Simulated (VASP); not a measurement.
The cell holds one Ir (fcc) (100) slab, with vacuum along c, ions free to move until forces fall under 0.03 eV/Å, no reconstruction beyond this cell, dipole correction on.

Given:

```yaml
crystal:
  lattice:
    - [2.73780, 0.00000, 0.00000]
    - [0.00000, 2.73780, 0.00000]
    - [0.00000, 0.00000, 26.73982]
  atoms:
    - { symbol: Ir, position: [0.00000, 0.50000, 0.32199] }
    - { symbol: Ir, position: [0.50000, 0.00000, 0.39066] }
    - { symbol: Ir, position: [0.00000, 0.50000, 0.46348] }
    - { symbol: Ir, position: [0.50000, 0.00000, 0.53652] }
    - { symbol: Ir, position: [0.00000, 0.50000, 0.60934] }
    - { symbol: Ir, position: [0.50000, 0.00000, 0.67801] }
```

Method: PBE GGA, VASP's PBE PAW potentials (set 64) (plane waves; VASP 6.6.1). Settings: 400 eV cut-off, 10×10×1 Γ-centred mesh, first-order Methfessel-Paxton smearing of 0.10 eV, potentials Ir.

Unless said otherwise, spin-orbit coupling is left out, though it shifts the bands of the heavy elements here.

```json
{
 "surface_energy": "174 meV/Å²",
 "work_function": "5.54 eV",
 "band gap (on the k-mesh)": "none (metal, semimetal or under 0.01 eV)"
}
```

Measured: work function 5.96 eV (computed value off by -0.42 eV), as given by Richard Tran et al., Surface Science (2019), arXiv:1902.07811.

The cell is a thin slab with vacuum, built from Ir (fcc): (100) face.
